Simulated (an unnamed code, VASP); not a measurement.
**SnTe in two plane-wave programs**

Wanted: the spread between two codes on one cell, functional and k mesh. The cell is taken from a series of runs on this material, whose earlier steps may have relaxed, scaled, displaced or heated it; both programs get it as it stands.

Method: plane waves, with VASP 6.6.1 beside it; PBEsol, in the unnamed code.

**1. Set-up**

Symmetry: F-43m, No. 216, cubic system. Conventional cell: a = 7.222 Å, b = 7.222 Å, c = 7.222 Å, α = 90.00°, β = 90.00°, γ = 90.00°. Nearest to Sn lie 4 Te at 3.13 Å. Nearest to Te lie 4 Sn at 3.13 Å. Farther neighbours and most contacts between anions are not listed.

Structure file:

```cif
data_structure
_symmetry_space_group_name_H-M 'P 1'
_symmetry_Int_Tables_number 1
_cell_length_a 5.1069
_cell_length_b 5.1069
_cell_length_c 5.1069
_cell_angle_alpha 60.000
_cell_angle_beta 60.000
_cell_angle_gamma 60.000
_cell_volume 94.18
loop_
_atom_site_label
_atom_site_type_symbol
_atom_site_fract_x
_atom_site_fract_y
_atom_site_fract_z
_atom_site_occupancy
Sn1 Sn 0.00000 0.00000 0.00000 1
Te2 Te 0.25000 0.25000 0.25000 1
```

**2. VASP: single point, PBEsol**

A single point takes one fixed geometry, so differences don't come from the geometry; what else differs is listed under the comparison.

Lines of VASP's logs that name or quote its potential files are left out.

The input, INCAR:

```
SYSTEM = SnTe
ALGO = Normal
EDIFF = 1E-7
ENCUT = 520
GGA = PS
ISIF = 2
ISMEAR = 0
LASPH = .True.
LCHARG = .False.
LREAL = .False.
LWAVE = .False.
NBANDS = 17
NELM = 100
PREC = Accurate
SIGMA = 0.1
```

The input, POSCAR:

```
SnTe
1.0
    0.0000000000      3.6111460000      3.6111460000
    3.6111460000      0.0000000000      3.6111460000
    3.6111460000      3.6111460000      0.0000000000
Sn Te
1 1
Direct
    0.0000000000      0.0000000000      0.0000000000
    0.2500000000      0.2500000000      0.2500000000
```

The input, KPOINTS:

```
k-points
0
Gamma
  4 4 4
  0 0 0
```

PAW data sets: Sn_d and Te (PBE family, release 64).

Started as:

```bash
> mpirun -np 1 vasp_std > vasp.out
```

Numbers of over 12 decimals in the logs are rounded to 6 here.

Output:

```text
[banner, memory and clock lines left out]
POSCAR found type information on POSCAR SnTe
 POSCAR found :  2 types and       2 ions
|                                                                             |
|                                                                             |
|     You enforced a specific xc type in the INCAR file but a different       |
|     [... a line on the potential file left out ...]
|     I HOPE YOU KNOW WHAT YOU ARE DOING!                                     |
|                                                                             |

 LDA part: xc-table for (Slater+PW92), standard interpolation
 POSCAR, INCAR and KPOINTS ok, starting setup
 FFT: planning ... GRIDC
 FFT: planning ... GRID_SOFT
 FFT: planning ... GRID
 WAVECAR not read
 entering main loop
N       E                     dE             d eps       ncg     rms          rms(c)
DAV:   1     0.120873135866E+03    0.12087E+03   -0.92679E+03   272   0.118E+03
DAV:   2     0.386354252469E+01   -0.11701E+03   -0.11368E+03   288   0.298E+02
DAV:   3    -0.736762330913E+01   -0.11231E+02   -0.11148E+02   311   0.883E+01
DAV:   4    -0.774788607093E+01   -0.38026E+00   -0.37994E+00   358   0.168E+01
DAV:   5    -0.776065633892E+01   -0.12770E-01   -0.12770E-01   370   0.283E+00    0.443E+00
DAV:   6    -0.762017255207E+01    0.14048E+00   -0.37080E-01   354   0.316E+00    0.303E+00
DAV:   7    -0.761729545915E+01    0.28771E-02   -0.56828E-02   282   0.954E-01    0.119E+00
DAV:   8    -0.761699793452E+01    0.29752E-03   -0.82129E-03   328   0.583E-01    0.210E-01
DAV:   9    -0.761709208011E+01   -0.94146E-04   -0.28817E-03   319   0.293E-01    0.515E-02
DAV:  10    -0.761717437414E+01   -0.82294E-04   -0.66146E-04   301   0.142E-01    0.451E-02
DAV:  11    -0.761724231105E+01   -0.67937E-04   -0.16267E-04   284   0.572E-02    0.257E-02
DAV:  12    -0.761723980097E+01    0.25101E-05   -0.25073E-05   300   0.181E-02    0.541E-03
DAV:  13    -0.761724141872E+01   -0.16178E-05   -0.35809E-06   286   0.990E-03    0.906E-03
DAV:  14    -0.761724152741E+01   -0.10868E-06   -0.15604E-07   316   0.359E-03    0.415E-03
DAV:  15    -0.761724160353E+01   -0.76121E-07   -0.13051E-07   210   0.138E-03
   1 F= -.76172416E+01 E0= -.76138052E+01  d E =-.687279E-02
```

Hardware: 1 MPI rank of an x86-64 processor (model not recorded), shared host.

Parts of OUTCAR (step 2):

```text
 ion  position               nearest neighbor table
   1  0.000  0.000  0.000-   2 3.13   2 3.13   2 3.13   2 3.13
   2  0.250  0.250  0.250-   1 3.13   1 3.13   1 3.13   1 3.13

----------------------------------------------------------------------------------------

  volume of cell :      94.1814

  direct lattice vectors                    reciprocal lattice vectors
     0.000000000  3.611146000  3.611146000    -0.138460201  0.138460201  0.138460201
     3.611146000  0.000000000  3.611146000     0.138460201 -0.138460201  0.138460201
     3.611146000  3.611146000  0.000000000     0.138460201  0.138460201 -0.138460201

 Following reciprocal coordinates:
            Coordinates               Weight
  0.000000  0.000000  0.000000      1.000000
  0.250000  0.000000  0.000000      8.000000
  0.500000  0.000000  0.000000      4.000000
  0.250000  0.250000  0.000000      6.000000
  0.500000  0.250000  0.000000     24.000000
 -0.250000  0.250000  0.000000     12.000000
  0.500000  0.500000  0.000000      3.000000
 -0.250000  0.500000  0.250000      6.000000
   k-points           NKPTS =      8   k-points in BZ     NKDIM =      8   number of bands    NBANDS=     17
   number of dos      NEDOS =    301   number of ions     NIONS =      2
   total plane-waves  NPLWV =  64000
   dimension x,y,z NGX =    40 NGY =   40 NGZ =   40
   dimension x,y,z NGXF=    80 NGYF=   80 NGZF=   80
   ions per type =               1   1
   NGX,Y,Z   is equivalent  to a cutoff of  13.02, 13.02, 13.02 a.u.
   NGXF,Y,Z  is equivalent  to a cutoff of  26.04, 26.04, 26.04 a.u.
 SYSTEM =  SnTe
   PREC   = accura    normal or accurate (medium, high low for compatibility)
   ISTART =      0    job   : 0-new  1-cont  2-samecut
   ICHARG =      2    charge: 1-file 2-atom 10-const
   ISPIN  =      1    spin polarized calculation?
   LNONCOLLINEAR =      F non collinear calculations
   LSORBIT =      F    spin-orbit coupling
   LASPH  =      T    aspherical Exc in radial PAW
   ENCUT  =  520.0 eV  38.22 Ry    6.18 a.u.   9.50  9.50  9.50*2*pi/ulx,y,z
[...]
EDIFFG = 0.1E-05   stopping-criterion for IOM
   NSW    =      0    number of steps for IOM
   IBRION =     -1    ionic relax: 0-MD 1-quasi-New 2-CG
   NFREE  =      0    steps in history (QN), initial steepest desc. (CG)
   ISIF   =      2    stress and relaxation
   ISYM   =      2    0-nonsym 1-usesym 2-fastsym
   POTIM  = 0.5000    time-step for ionic-motion
   TEBEG  =    0.0;   TEEND  =   0.0 temperature during run
   PSTRESS=    0.0 pullay stress
   NELECT =      20.0000    total number of electrons
   NUPDOWN=      -1.0000    fix difference up-down
   EMIN   =  10.00;   EMAX   =-10.00  energy-range for DOS
   EFERMI =   0.00;   METHOD = LEGACY
   ISMEAR =     0;   SIGMA  =   0.10  broadening in eV -4-tet -1-fermi 0-gaus
   EFERMI_NEDOS =   21; number of points for ismear=-14 and -15
   IALGO  =     38    algorithm
   IMIX   =      4    mixing-type and parameters
     AMIX     =   0.40;   BMIX     =  1.00
     AMIX_MAG =   1.60;   BMIX_MAG =  1.00
  volume/ion in A,a.u.               =      47.09       317.78
  Fermi-wavevector in a.u.,A,eV,Ry     =   0.976704  1.845704 12.979296  0.953951
  Thomas-Fermi vector in A             =   2.107344
   LORBIT       =      0    0 simple, 1 ext, 2 COOP (PROOUT), +10 PAW based schemes
   GGA     = PS    functional components
   LHFCALC =     F    Hartree Fock is set to
   AEXX    =    0.0000 exact exchange contribution
   IVDW    =     0    specifies the selected vdW correction
   LEPSILON=     F    determine dielectric tensor
[...]
NGX is ok and might be reduce to    40
   NGX = 19   NGY = 19   NGZ = 19

 number of electron      19.9999999 magnetization

 Free energy of the ion-electron system (eV)
  ---------------------------------------------------
  PAW double counting   =      2111.90555708    -2111.37967122
  entropy T*S    EENTRO =        -0.00687279
  ext. energy  EPLUGINS =         0.00000000
  ---------------------------------------------------
  free energy    TOTEN  =        -7.61724160 eV

  energy without entropy =       -7.61036881  energy(sigma->0) =       -7.61380521

 E-fermi :   3.0847

 val. band max:        3.0845274348   @ k =   0.5000   0.5000   0.0000
 cond. band min:       3.3360805891   @ k =   0.2500   0.2500   0.0000
 fundamental gap:      0.2515531543
 Fermi energy:         3.0846779858

 k-point     1 :       0.0000    0.0000    0.0000
  band No.  band energies     occupation
      1     -18.6691      2.00000
      2     -18.6691      2.00000
      3     -18.6691      2.00000
      4     -18.6598      2.00000
      5     -18.6598      2.00000
      6      -8.5461      2.00000
      7      -2.1939      2.00000
      8       1.0799      2.00000
      9       1.0799      2.00000
     10       1.0799      2.00000
     11       4.0198      0.00000
     12       4.0198      0.00000
     13       4.0198      0.00000
     14       6.9890      0.00000
     15       9.4461      0.00000
     16       9.4461      0.00000
     17      10.5489      0.00000

 k-point     2 :       0.2500    0.0000    0.0000
  band No.  band energies     occupation
      1     -18.6697      2.00000
      2     -18.6683      2.00000
      3     -18.6683      2.00000
      4     -18.6597      2.00000
      5     -18.6597      2.00000
      6      -8.3071      2.00000
      7      -3.1669      2.00000
      8       0.7803      2.00000
      9       0.7803      2.00000
     10       1.1422      2.00000
     11       4.5119      0.00000
     12       4.5119      0.00000
     13       4.7304      0.00000
     14       8.2680      0.00000
     15       8.8486      0.00000
     16       8.8486      0.00000
     17      10.0732      0.00000

 k-point     3 :       0.5000    0.0000    0.0000
  band No.  band energies     occupation
      1     -18.6703      2.00000
      2     -18.6677      2.00000
      3     -18.6677      2.00000
      4     -18.6595      2.00000
      5     -18.6595      2.00000
      6      -8.0109      2.00000
      7      -3.9955      2.00000
      8       0.5485      2.00000
      9       0.5485      2.00000
     10       0.9485      2.00000
     11       4.8162      0.00000
     12       4.8162      0.00000
     13       6.3832      0.00000
     14       8.5580      0.00000
     15       9.2922      0.00000
     16       9.8709      0.00000
     17       9.8709      0.00000

------------------------ aborting loop because EDIFF is reached ----------------------------------------

  FORCE on cell =-STRESS in cart. coord.  units (eV):
  Direction    XX          YY          ZZ          XY          YZ          ZX
  --------------------------------------------------------------------------------------
  augment   150.15244   150.15244   150.15244     0.00000     0.00000     0.00000
  -------------------------------------------------------------------------------------
  Total       -1.0021101     -1.0021101     -1.0021101     -0.0000000     -0.0000000     -0.0000000
  in kB      -17.0475075    -17.0475075    -17.0475075     -0.0000000     -0.0000000     -0.0000000
  external PRESSURE =     -17.0475075 kB  Pullay stress =       0.0000000 kB

 VOLUME and BASIS-vectors are now :
 -----------------------------------------------------------------------------
  energy-cutoff  :      520.00
  volume of cell :       94.18
      direct lattice vectors                 reciprocal lattice vectors
     0.000000000  3.611146000  3.611146000    -0.138460201  0.138460201  0.138460201
     3.611146000  0.000000000  3.611146000     0.138460201 -0.138460201  0.138460201
     3.611146000  3.611146000  0.000000000     0.138460201  0.138460201 -0.138460201

 POSITION                                       TOTAL-FORCE (eV/Angst)
 -----------------------------------------------------------------------------------
      0.00000      0.00000      0.00000         0.000000     -0.000000      0.000000
      1.80557      1.80557      1.80557        -0.000000      0.000000     -0.000000
 -----------------------------------------------------------------------------------
    total drift:                               -0.000000     -0.000000     -0.000000

  FREE ENERGIE OF THE ION-ELECTRON SYSTEM (eV)
  ---------------------------------------------------
  free  energy   TOTEN  =        -7.6172416035 eV

  energy  without entropy=       -7.6103688139  energy(sigma->0) =       -7.61380521

[... 5 further parts left out ...]
```

The run ends at a pressure of -1.70 GPa.

**3. The unnamed code: single point, PBEsol**

The unnamed code runs on its default PAW (the set named soft_2) files.

The same cell, functional, mesh and smearing now go to the unnamed code, which takes its cutoff from its data sets.

The input, input.yaml:

```yaml
crystal:
  lattice:
    - [0.0, 3.611146, 3.611146]
    - [3.611146, 0.0, 3.611146]
    - [3.611146, 3.611146, 0.0]
  atoms:
    - { symbol: Sn, position: [0.0, 0.0, 0.0] }
    - { symbol: Te, position: [0.25, 0.25, 0.25] }
kpoints:
  mp_grid: { grid: [4, 4, 4] }
hamiltonian:
  xc: pbesol
scf:
  occupations: { method: gaussian, width: 0.1 }
output:
  forces: true
  stress: true
  eigenvalues: true
```

Started as:

```bash
> dft run input.yaml --threads 2 --pin off --max-ram 5120MiB --backend cpu --events-out ev --progress --plain --runs-dir out
```

Output:

```text
Engine: dft, aarch64-unknown-linux-gnu
Pseudopotentials: kind: paw
Pseudopotential: Sn, paw, valence charge 14, recommended cutoff 420 eV (normal), Sn.paw
Pseudopotential: Te, paw, valence charge 16, recommended cutoff 420 eV (normal), Te.paw
Functional definition: PBEsol
  exchange = pbesol_x
  correlation = pbesol_c
Crystal: 2 atoms, lattice volume = 94.181 Å³
Basis set: ecut = 420 eV, 1837 PW (Γ), exchange–correlation on 72×72×72 points (8 copies of the dense FFT grid, shifted against one another)
Bands: 19, of which v1, the nominal top of the filled ones, is band 15 counted from 1 (14 counted from 0)
Symmetry: 24 space group operations
Space group: F-43m (ITA 216), of the structure as read, at distance tolerance 4.5e-5 Å
k-points: 8 of 64 (time reversal used)
Non-local potential: Sn, projectors of the file, l = 0: 2, l = 1: 2, l = 2: 2, l = 3: 2
Non-local potential: Te, projectors of the file, l = 0: 2, l = 1: 2, l = 2: 2, l = 3: 2
PAW form: soft (Blöchl's): semilocal exchange-correlation on the pseudo side does not see the compensation charge
PAW frozen core: Sn, regenerated for the run's functional, and the local potential with it (the file was generated under x = pbe(κ = 0.804, μ = 0.219515), c = pbe(β = 0.066725))
PAW frozen core: Te, regenerated for the run's functional, and the local potential with it (the file was generated under x = pbe(κ = 0.804, μ = 0.219515), c = pbe(β = 0.066725))
PAW one-centre angular grid: Sn, 590 points (default); XC on 64 Gauss nodes
PAW one-centre angular grid: Te, 590 points (default); XC on 64 Gauss nodes
Initial density: superposition of atomic densities (neutral atoms: chi_scale 0, normalization atom), corrected by the library's trained network
Initial wavefunctions: pseudopotential atomic-orbital guess
Functional: x = pbesol(κ = 0.804, μ = 0.123457), c = pbesol(β = 0.046)
SCF iter   1: F=—  HF=-12851.128618 eV  |F-HF|=—  |Δ(HF+E_count)|=         —  Δρ=1.77e-3  dr2=2.99e-3  ethr=1.77e-3  ⟨swp⟩=6.0  Hψ=782  notcnv=0
preconditioner: auto → LDOS  [metal: Δε(μ)=0.072 eV  Ē_g=7.789 eV  σ=0.100 eV  W_gap=0.37  n_scr=14 (ndim 8)  ℏωp=12.1 eV  f_vac=0.195  D(μ)=1.28/eV (n_scr^D=8)  β→1.0]
SCF iter   2: F=—  HF=-12851.126546 eV  |F-HF|=—  |Δ(HF+E_count)|=   2.07e-3  Δρ=5.02e-4  dr2=1.37e-4  ethr=9.97e-6  ⟨swp⟩=2.0  Hψ=310  notcnv=0
SCF iter   3: F=—  HF=-12851.126529 eV  |F-HF|=—  |Δ(HF+E_count)|=   1.65e-5  Δρ=1.43e-4  dr2=1.71e-5  ethr=4.56e-7  ⟨swp⟩=2.8  Hψ=266  notcnv=0
SCF iter   4: F=—  HF=-12851.126524 eV  |F-HF|=—  |Δ(HF+E_count)|=   5.30e-6  Δρ=2.50e-5  dr2=1.05e-6  ethr=5.68e-8  ⟨swp⟩=2.0  Hψ=233  notcnv=0
SCF iter   5: F=—  HF=-12851.126525 eV  |F-HF|=—  |Δ(HF+E_count)|=   9.54e-7  Δρ=1.03e-5  dr2=1.47e-7  ethr=3.48e-9  ⟨swp⟩=3.0  Hψ=274  notcnv=0
SCF iter   6: F=-12851.126525 eV  HF=-12851.126525 eV  |F-HF|=1.08e-9  |Δ(HF+E_count)|=   8.17e-8  Δρ=3.87e-6  dr2=3.65e-8  ethr=3.33e-10  ⟨swp⟩=6.6  Hψ=677  notcnv=0
SCF 1 converged in 6 iterations: F = -12851.126525 eV  dr2 = 3.65e-8
  greatest PAW one-centre occupation: 0.998 electrons in one spin orbital (limit 2), on the Te atom at site 1 (counted from 0), in its partial waves of l = 2
SCF converged after 6 iterations
Free energy (F): -12851.126525 eV
Harris-Foulkes:  -12851.126525 eV  (|F-HF|=1.08e-9)
Internal energy: -12851.119713 eV  (E = F + TS)
E sigma→0 (E₀):  -12851.123119 eV
Entropy (-TS):   -0.006812 eV (-3.406 meV/atom)
Fermi energy:    4.898274 eV
--- Per-component energies (eV) ---
  E_band       = -487.697906
  E_kinetic    = 364.411742
  E_local      = -3025.848911  (includes V_loc(G=0)·N_el)
  E_nonlocal   = -339.133748
  E_hartree    = 1720.407736
  E_xc         = -501.819096
  E_vxc        = -199.500687  (∫ρ·V_xc dr)
  E_paw        = -8645.736932  (= ΣΔE_a)
  E_vpaw       = -728.453666  (= ΣTr[D̂ρ^β])
  E_aug_tail   = -0.000212  (compensation charges beyond the density's cutoff)
  E_ewald      = -2424.059948
  E_core_change = 0.659655  (= ΣΔE_core)
  E_smearing   = -0.006812  (= −TS)
  E_closure    = -0.000000  (closes the sum)
  Σ components = -12851.126525   (vs F -12851.126525, Δ=0.00e0)
--- Forces (eV/Å), atoms counted from 1 ---
  atom   1  Sn    -0.00000000     0.00000000     0.00000000
  atom   2  Te     0.00000000    -0.00000000     0.00000000
  max |Σ_I F_I| component: 4.72e-16 eV/Å
--- Stress (GPa, compression-positive) ---
       -1.696102       0.000000      -0.000000
       -0.000000      -1.696102       0.000000
       -0.000000       0.000000      -1.696102
  P = ⅓ Tr σ = -1.6961 GPa (-16.961 kbar)
--- Band table (eV; the first three rows and the last of 8) ---
  k-point 0: bands = [... 11 lower, -0.3838, 2.8936, 2.8936, 2.8936, 5.8367, 5.8367, 5.8367, 8.8058]
  k-point 1: bands = [... 11 lower, -1.3539, 2.5946, 2.5946, 2.9562, 6.3282, 6.3282, 6.5448, 10.0851]
  k-point 2: bands = [... 11 lower, -2.1799, 2.3632, 2.3632, 2.7630, 6.6326, 6.6326, 8.1937, 10.3753]
  k-point 7: bands = [... 11 lower, -2.5154, 1.4387, 1.5274, 4.8493, 6.1551, 7.0227, 7.9314, 10.0701]
```

The job ended after 0.85 s (2 threads of Arm Neoverse V2, shared host; peak memory 0.33 GiB).

The run ends at a pressure of -1.70 GPa.

**4. Comparison**

Known differences besides the potentials themselves: the data sets hold 30 valence electrons in the unnamed code (on its default PAW (the set named soft_2) files) and 20 in VASP; the cutoff is 420 eV in the unnamed code and 520 eV in VASP; the unnamed code makes its cores anew for this functional, VASP keeps those of its PBE data sets. Total energies have different zeros and are not compared.

The two programs side by side:

```csv
quantity,unnamed code,VASP,difference
pressure (GPa),-1.70,-1.70,+0.01
```

**5. Summary of results**

```yaml
difference_in_pressure_single_point_pbesol: 0.0087 GPa
```

What this shows: The difference in pressure is 0.0087 GPa (single point, PBEsol), within the 1 GPa picked in this series as the mark of a large difference. The data sets hold unlike numbers of valence electrons (30 in the unnamed code and 20 in VASP), so part of the differences may come from the potentials. How closely two codes agree says nothing of how well the functional describes the real material.

[Lines on the potential files, build, host, timing and source positions are cut from VASP's logs without a mark.]

[Logs are printed without paths, hosts, clocks, repeated set-up lines and the standing remarks that a program may print on its own settings, such as how far it seeks lower states.]

[Hosts, paths, dates, database ids (printed as entryN), source tags and the programs' standing remarks are cut or masked in the printed files.]

[VASP runs that did not converge can be left out without a line of their own.]
